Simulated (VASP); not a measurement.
# Hf3Au (P4/mmm) in VASP: single point with r2SCAN

Aim: the single point of Hf3Au with r2SCAN.

Everything below comes from runs of VASP 6.6.1. Logs are shortened: lines on timing, memory, paths and dates and some standing lists are left out, and cuts for length are marked.

**1. The cell of the first run**

Symmetry: P4/mmm, No. 123, tetragonal system. The conventional cell has a = 4.410 Å, b = 4.410 Å, c = 4.234 Å, α = 90.00°, β = 90.00°, γ = 90.00°. Within 4.0 Å of Hf (site symmetry mmm) lie 8 Hf at 3.06 to 3.12 Å and 4 Au at 3.06 Å. Within 4.0 Å of Hf (site symmetry 4/mmm) lie 8 Hf at 3.06 Å and 4 Au at 3.12 Å. Au (site symmetry 4/mmm) has 12 Hf at 3.06 to 3.12 Å within 4.0 Å.

**2. Single point, r2SCAN**

File POSCAR:

```
Hf3Au
1.0
    4.4102594068      0.0000000000      0.0000000000
    0.0000000000      4.4102594068      0.0000000000
    0.0000000000      0.0000000000      4.2338490305
Hf Au
3 1
Direct
    0.5000000000      0.0000000000      0.0000000000
    0.0000000000      0.5000000000      0.0000000000
    0.0000000000      0.0000000000      0.5000000000
    0.5000000000      0.5000000000      0.5000000000
```

File INCAR.step1:

```
PREC     = Accurate       # precision mode
ENCUT    = 550            # plane-wave cutoff, eV
ISMEAR   = 1              # smearing method
SIGMA    = 0.3            # smearing width, eV
LREAL    = False          # projectors in reciprocal space
LASPH    = True           # aspherical terms in the spheres
NELM     = 120            # most SCF steps
NBANDS   = 28             # bands
GGA      = PE             # functional
ALGO     = Normal         # electronic algorithm
EDIFF    = 1E-5           # SCF threshold, eV
LWAVE    = True           # write WAVECAR
LCHARG   = False          # write CHGCAR
GGA_COMPAT= False
```

File INCAR.step2:

```
PREC     = Accurate       # precision mode
ENCUT    = 550            # plane-wave cutoff, eV
EDIFF    = 1E-6           # SCF threshold, eV
ISMEAR   = 1              # smearing method
SIGMA    = 0.3            # smearing width, eV
LREAL    = False          # projectors in reciprocal space
LASPH    = True           # aspherical terms in the spheres
NELM     = 120            # most SCF steps
ALGO     = Normal         # electronic algorithm
ISIF     = 2              # what is computed and relaxed
LWAVE    = False          # write WAVECAR
LCHARG   = True           # write CHGCAR
METAGGA  = R2SCAN         # meta-GGA
LMIXTAU  = True         
LELF     = True           # ELF
LVHAR    = True         
NBANDS   = 28             # bands
ISTART   = 1            
GGA_COMPAT= False
```

File KPOINTS:

```
regular mesh
0
Gamma
  5 5 5
```

Potentials or basis: VASP PAW PBE potentials, release 64 (Hf_pv, Au).

Launch:

```console
$ cat potpaw_PBE.64/Hf_pv/POTCAR potpaw_PBE.64/Au/POTCAR > POTCAR
$ cp INCAR.step1 INCAR
$ mpirun -np 1 vasp_std > vasp.out
$ cp INCAR.step2 INCAR
$ mpirun -np 1 vasp_std > vasp.out
```

OUTCAR:

```text
PREC = Accurate
   ENCUT = 550
   EDIFF = 1E-6
   ISMEAR = 1
   LREAL = False
   LASPH = True
   NELM = 120
   ISIF = 2
   METAGGA = R2SCAN
   ISTART = 1

 ion  position               nearest neighbor table
   1  0.500  0.000  0.000-   3 3.06   4 3.06   3 3.06   4 3.06   4 3.06   4 3.06   3 3.06   3 3.06
                             2 3.12   2 3.12   2 3.12   2 3.12
   2  0.000  0.500  0.000-   3 3.06   4 3.06   3 3.06   4 3.06   3 3.06   3 3.06   4 3.06   4 3.06
                             1 3.12   1 3.12   1 3.12   1 3.12
   3  0.000  0.000  0.500-   1 3.06   2 3.06   1 3.06   2 3.06   2 3.06   2 3.06   1 3.06   1 3.06
                             4 3.12   4 3.12   4 3.12   4 3.12
   4  0.500  0.500  0.500-   1 3.06   2 3.06   1 3.06   2 3.06   1 3.06   1 3.06   2 3.06   2 3.06
                             3 3.12   3 3.12   3 3.12   3 3.12

  LATTYP: Found a simple tetragonal cell.
 ALAT       =     4.4102594068
 C/A-ratio  =     0.9600000000

  Lattice vectors:

 A1 = (   4.4102594068,   0.0000000000,   0.0000000000)
 A2 = (   0.0000000000,   4.4102594068,   0.0000000000)
 A3 = (   0.0000000000,   0.0000000000,   4.2338490305)

Analysis of symmetry for initial positions (statically):
=====================================================================
 Subroutine PRICEL returns:
 Original cell was already a primitive cell.

 Routine SETGRP: Setting up the symmetry group for a
 simple tetragonal supercell.

 Subroutine GETGRP returns: Found 16 space group operations
 (whereof 16 operations were pure point group operations)
 out of a pool of 16 trial point group operations.

The static configuration has the point symmetry D_4h.

Analysis of symmetry for dynamics (positions and initial velocities):
=====================================================================
 Subroutine PRICEL returns:
 Original cell was already a primitive cell.

 Routine SETGRP: Setting up the symmetry group for a
 simple tetragonal supercell.

 Subroutine GETGRP returns: Found 16 space group operations
 (whereof 16 operations were pure point group operations)
 out of a pool of 16 trial point group operations.

The dynamic configuration has the point symmetry D_4h.

 Subroutine INISYM returns: Found 16 space group operations
 (whereof 16 operations are pure point group operations),
 and found     1 'primitive' translations

----------------------------------------------------------------------------------------

                                     Primitive cell

  volume of cell :      82.3500

  direct lattice vectors                    reciprocal lattice vectors
     4.410259407  0.000000000  0.000000000     0.226744032  0.000000000  0.000000000
     0.000000000  4.410259407  0.000000000     0.000000000  0.226744032  0.000000000
     0.000000000  0.000000000  4.233849031     0.000000000  0.000000000  0.236191700

  length of vectors
     4.410259407  4.410259407  4.233849031     0.226744032  0.226744032  0.236191700

  position of ions in fractional coordinates (direct lattice)
     0.500000000  0.000000000  0.000000000
     0.000000000  0.500000000  0.000000000
     0.000000000  0.000000000  0.500000000
     0.500000000  0.500000000  0.500000000

  ion indices of the primitive-cell ions
   primitive index   ion index
                 1           1
                 2           2
                 3           3
                 4           4

----------------------------------------------------------------------------------------

 KPOINTS: regular mesh

Automatic generation of k-mesh.
 Grid dimensions read from file:
 generate k-points for:    5    5    5

 Generating k-lattice:

  Cartesian coordinates                     Fractional coordinates (reciprocal lattice)
     0.045348806  0.000000000  0.000000000     0.200000000  0.000000000  0.000000000
     0.000000000  0.045348806  0.000000000     0.000000000  0.200000000  0.000000000
     0.000000000  0.000000000  0.047238340     0.000000000  0.000000000  0.200000000

  Length of vectors
     0.045348806  0.045348806  0.047238340

  Shift w.r.t. Gamma in fractional coordinates (k-lattice)
     0.000000000  0.000000000  0.000000000

 Subroutine IBZKPT returns following result:
 ===========================================

 Found     18 irreducible k-points:

 Following reciprocal coordinates:
            Coordinates               Weight
  0.000000  0.000000  0.000000      1.000000
  0.200000  0.000000  0.000000      4.000000
  0.400000  0.000000  0.000000      4.000000
  0.200000  0.200000  0.000000      4.000000
  0.400000  0.200000  0.000000      8.000000
  0.400000  0.400000  0.000000      4.000000
[... 10 lines left out ...]
  0.400000  0.200000  0.400000     16.000000
  0.400000  0.400000  0.400000      8.000000
   k-points           NKPTS =     18   k-points in BZ     NKDIM =     18   number of bands    NBANDS=     28
   number of dos      NEDOS =    301   number of ions     NIONS =      4
   total plane-waves  NPLWV =  41472
   dimension x,y,z NGX =    36 NGY =   36 NGZ =   32
   dimension x,y,z NGXF=    72 NGYF=   72 NGZF=   64
   ions per type =               3   1
   NGX,Y,Z   is equivalent  to a cutoff of  13.57, 13.57, 12.57 a.u.
   NGXF,Y,Z  is equivalent  to a cutoff of  27.14, 27.14, 25.13 a.u.
 SYSTEM =  unknown system
   PREC   = accura    normal or accurate (medium, high low for compatibility)
   ISTART =      1    job   : 0-new  1-cont  2-samecut
   ICHARG =      0    charge: 1-file 2-atom 10-const
   ISPIN  =      1    spin polarized calculation?
   LNONCOLLINEAR =      F non collinear calculations
   LSORBIT =      F    spin-orbit coupling
   LASPH  =      T    aspherical Exc in radial PAW
   ENCUT  =  550.0 eV  40.42 Ry    6.36 a.u.   8.43  8.43  8.10*2*pi/ulx,y,z
   NELM   =    120;   NELMIN=  2; NELMDL=  0     # of ELM steps
   EDIFF  = 0.1E-05   stopping-criterion for ELM
   LREAL  =      F    real-space projection
   EDIFFG = 0.1E-04   stopping-criterion for IOM
   NSW    =      0    number of steps for IOM
   IBRION =     -1    ionic relax: 0-MD 1-quasi-New 2-CG
   NFREE  =      0    steps in history (QN), initial steepest desc. (CG)
   ISIF   =      2    stress and relaxation
   ISYM   =      2    0-nonsym 1-usesym 2-fastsym
   POTIM  = 0.5000    time-step for ionic-motion
   TEBEG  =    0.0;   TEEND  =   0.0 temperature during run
   PSTRESS=    0.0 pullay stress
   NELECT =      41.0000    total number of electrons
   NUPDOWN=      -1.0000    fix difference up-down
   EMIN   =  10.00;   EMAX   =-10.00  energy-range for DOS
   EFERMI =   0.00;   METHOD = LEGACY
   ISMEAR =     1;   SIGMA  =   0.30  broadening in eV -4-tet -1-fermi 0-gaus
   EFERMI_NEDOS =   21; number of points for ismear=-14 and -15
   IALGO  =     38    algorithm
   IMIX   =      4    mixing-type and parameters
     AMIX     =   0.40;   BMIX     =  1.00
     AMIX_MAG =   1.60;   BMIX_MAG =  1.00
  volume/ion in A,a.u.               =      20.59       138.93
  Fermi-wavevector in a.u.,A,eV,Ry     =   1.297523  2.451962 22.906288  1.683565
  Thomas-Fermi vector in A             =   2.428910
   LORBIT       =      0    0 simple, 1 ext, 2 COOP (PROOUT), +10 PAW based schemes
   METAGGA = R2SCAN    functional components
   LHFCALC =     F    Hartree Fock is set to
   AEXX    =    0.0000 exact exchange contribution
   IVDW    =     0    specifies the selected vdW correction
   LEPSILON=     F    determine dielectric tensor
   LRPA    =     F    only Hartree local field effects (RPA)
 non-spin polarized calculation
 Methfessel and Paxton  Order N= 1 SIGMA  =   0.30
  energy-cutoff  :      550.00
  volume of cell :       82.35
 maximum number of plane-waves:      2429
 NGX is ok and might be reduce to    36
   NGX = 17   NGY = 17   NGZ = 17

 number of electron      41.0000002 magnetization

 Free energy of the ion-electron system (eV)
  ---------------------------------------------------
  ext. energy  EPLUGINS =         0.00000000
  ---------------------------------------------------
  free energy    TOTEN  =      -186.77350999 eV

  energy without entropy =     -186.73497440  energy(sigma->0) =     -186.76066479

 E-fermi :   5.7563     XC(G=0): -12.6376

 val. band max:        5.7408212034   @ k =   0.2000   0.0000   0.2000
 cond. band min:       5.7563887839   @ k =   0.0000   0.0000   0.0000
 fundamental gap:      0.0155675805
 Fermi energy:         5.7563316885

 k-point     1 :       0.0000    0.0000    0.0000
  band No.  band energies     occupation
      1     -26.1798      2.00000
      2     -26.1798      2.00000
      3     -26.1585      2.00000
      4     -25.8095      2.00000
      5     -25.7535      2.00000
      6     -25.7535      2.00000
[... 20 lines left out ...]
     27      10.0666     -0.00000
     28      11.3664     -0.00000

 k-point     2 :       0.2000    0.0000    0.0000
  band No.  band energies     occupation
      1     -26.1445      2.00000
      2     -26.1226      2.00000
      3     -26.1217      2.00000
      4     -25.8221      2.00000
      5     -25.7783      2.00000
      6     -25.7587      2.00000
[... 20 lines left out ...]
     27      10.2978     -0.00000
     28      10.4731     -0.00000

 k-point     3 :       0.4000    0.0000    0.0000
  band No.  band energies     occupation
      1     -26.0673      2.00000
      2     -26.0465      2.00000
      3     -25.9709      2.00000
      4     -25.8582      2.00000
      5     -25.8403      2.00000
      6     -25.7707      2.00000
[... 20 lines left out ...]
     27       9.4520     -0.00000
     28       9.5241     -0.00000

 k-point     4 :       0.2000    0.2000    0.0000
  band No.  band energies     occupation
      1     -26.1601      2.00000
      2     -26.0859      2.00000
      3     -26.0289      2.00000
      4     -25.8544      2.00000
      5     -25.8307      2.00000
      6     -25.7151      2.00000
[... 392 lines left out ...]
     27       9.7531     -0.00000
     28       9.9171     -0.00000

 k-point    17 :       0.4000    0.2000    0.4000
  band No.  band energies     occupation
      1     -26.2034      2.00000
      2     -26.1261      2.00000
      3     -26.0189      2.00000
      4     -25.9979      2.00000
      5     -25.7461      2.00000
      6     -25.6693      2.00000
[... 20 lines left out ...]
     27       9.6223     -0.00000
     28      10.0442     -0.00000

 k-point    18 :       0.4000    0.4000    0.4000
  band No.  band energies     occupation
      1     -26.3105      2.00000
      2     -26.1296      2.00000
      3     -26.1267      2.00000
      4     -26.1075      2.00000
      5     -25.6210      2.00000
      6     -25.5377      2.00000
[... 20 lines left out ...]
     27       9.8724     -0.00000
     28      10.0732     -0.00000

------------------------ aborting loop because EDIFF is reached ----------------------------------------

  FORCE on cell =-STRESS in cart. coord.  units (eV):
  Direction    XX          YY          ZZ          XY          YZ          ZX
  --------------------------------------------------------------------------------------
  -------------------------------------------------------------------------------------
  Total       -1.9490630     -1.9490630     -0.6500917      0.0000000     -0.0000000      0.0000000
  in kB      -37.9203919    -37.9203919    -12.6479909      0.0000000     -0.0000000      0.0000000
  external PRESSURE =     -29.4962582 kB  Pullay stress =       0.0000000 kB

 VOLUME and BASIS-vectors are now :
 -----------------------------------------------------------------------------
  energy-cutoff  :      550.00
  volume of cell :       82.35
      direct lattice vectors                 reciprocal lattice vectors
     4.410259407  0.000000000  0.000000000     0.226744032  0.000000000  0.000000000
     0.000000000  4.410259407  0.000000000     0.000000000  0.226744032  0.000000000
     0.000000000  0.000000000  4.233849031     0.000000000  0.000000000  0.236191700

 POSITION                                       TOTAL-FORCE (eV/Angst)
 -----------------------------------------------------------------------------------
      2.20513      0.00000      0.00000         0.000000      0.000000      0.000000
      0.00000      2.20513      0.00000         0.000000      0.000000      0.000000
      0.00000      0.00000      2.11692         0.000000      0.000000      0.000000
      2.20513      2.20513      2.11692         0.000000      0.000000      0.000000
 -----------------------------------------------------------------------------------
    total drift:                                0.000000      0.000000     -0.000000

  FREE ENERGIE OF THE ION-ELECTRON SYSTEM (eV)
  ---------------------------------------------------
  free  energy   TOTEN  =      -186.7735099878 eV

  energy  without entropy=     -186.7349743992  energy(sigma->0) =     -186.76066479
```

Run time: 2.7 min. Hardware: 1 thread of Intel Xeon (Emerald Rapids), shared host; peak memory 0.22 GiB.

Results:

```yaml
Free_energy: -186.7735 eV
Pressure: -2.9 GPa
Band_gap_on_the_k_mesh: zero (an odd number of electrons rules out a gap without spin polarisation)
```

Caveat: the PAW data sets were made with another functional, which shifts forces and pressure a little; spin-orbit coupling is left out, which moves the levels of the heavy elements.
